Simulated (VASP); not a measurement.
A VASP 6.6.1 single-point calculation on Cu2Se

INCAR

```
ISPIN = 2
NELM = 120
NSW = 0
EDIFF = 1E-7
LWAVE = .FALSE.
ENCUT = 520
NBANDS = 21
ISMEAR = -1
PREC = Accurate
GGA = PE
LREAL = .FALSE.
ISIF = 2
MAGMOM = -2 -2 2
SIGMA = 0.02
LCHARG = .FALSE.
IBRION = -1
LASPH = .TRUE.
```

KPOINTS

```
KPOINTS created by Atomic Simulation Environment
0
Gamma
8 8 8
0 0 0
```

POSCAR

```
Cu Se
 1.0000000000000000
     0.0000000000000000    2.9236091444999999    2.9236091444999999
     2.9236091444999999    0.0000000000000000    2.9236091444999999
     2.9236091444999999    2.9236091444999999    0.0000000000000000
 Cu  Se
   2   1
Cartesian
  1.4618045722499999  1.4618045722499999  1.4618045722499999
  2.9236091444999999  2.9236091444999999  2.9236091444999999
  0.0000000000000000  0.0000000000000000  0.0000000000000000
```

The recommended PBE PAW datasets give the neutral cell 28 valence electrons.

Command

```
mpirun -np 1 vasp_std
```

OSZICAR

```
N       E                     dE             d eps       ncg     rms          rms(c)
DAV:   1     0.186788090859E+03    0.18679E+03   -0.12993E+04  2436   0.191E+03
DAV:   2     0.312115890180E+01   -0.18367E+03   -0.17559E+03  2441   0.324E+02
DAV:   3    -0.991221032837E+01   -0.13033E+02   -0.12442E+02  3100   0.104E+02
DAV:   4    -0.102996651892E+02   -0.38745E+00   -0.38599E+00  3065   0.171E+01
DAV:   5    -0.103075120259E+02   -0.78468E-02   -0.78446E-02  2994   0.213E+00    0.194E+01
DAV:   6    -0.121927906166E+02   -0.18853E+01   -0.22117E+01  2886   0.126E+02    0.803E+00
DAV:   7    -0.108553510637E+02    0.13374E+01   -0.52703E+00  3292   0.755E+01    0.161E+00
DAV:   8    -0.108710504898E+02   -0.15699E-01   -0.54514E-01  3754   0.194E+01    0.947E-01
DAV:   9    -0.108651589901E+02    0.58915E-02   -0.68219E-02  3879   0.106E+01    0.606E-01
DAV:  10    -0.108626406604E+02    0.25183E-02   -0.15457E-02  3587   0.478E+00    0.176E-01
DAV:  11    -0.108623623650E+02    0.27830E-03   -0.27460E-03  3799   0.161E+00    0.640E-02
DAV:  12    -0.108624034164E+02   -0.41051E-04   -0.23598E-04  3664   0.226E-01    0.392E-02
DAV:  13    -0.108624211395E+02   -0.17723E-04   -0.22643E-05  2825   0.570E-02    0.145E-02
DAV:  14    -0.108624233309E+02   -0.21914E-05   -0.86350E-06  3496   0.708E-02    0.461E-03
DAV:  15    -0.108624237634E+02   -0.43251E-06   -0.10875E-06  3043   0.146E-02    0.268E-03
DAV:  16    -0.108624237551E+02    0.82950E-08   -0.36871E-07  3309   0.135E-02
   1 F= -.10862424E+02 E0= -.10861932E+02  d E =-.983164E-03  mag=     0.0000
```

Standard output (part)

```
POSCAR found type information on POSCAR CuSe
 POSCAR found :  2 types and       3 ions
 LDA part: xc-table for (Slater+PW92), standard interpolation
 POSCAR, INCAR and KPOINTS ok, starting setup
 WAVECAR not read
 entering main loop
```

It converged. Results: pressure -1.7 GPa; magnetic moment of the cell 0.00 μB.

On sound settings PBE gives a gap of -0.14 eV on its mesh and a pressure of -1.7 GPa for the intended cell.

The run took about 75 s on one core of a shared host (Intel Xeon Platinum 8488C) and held 0.22 GiB at most.
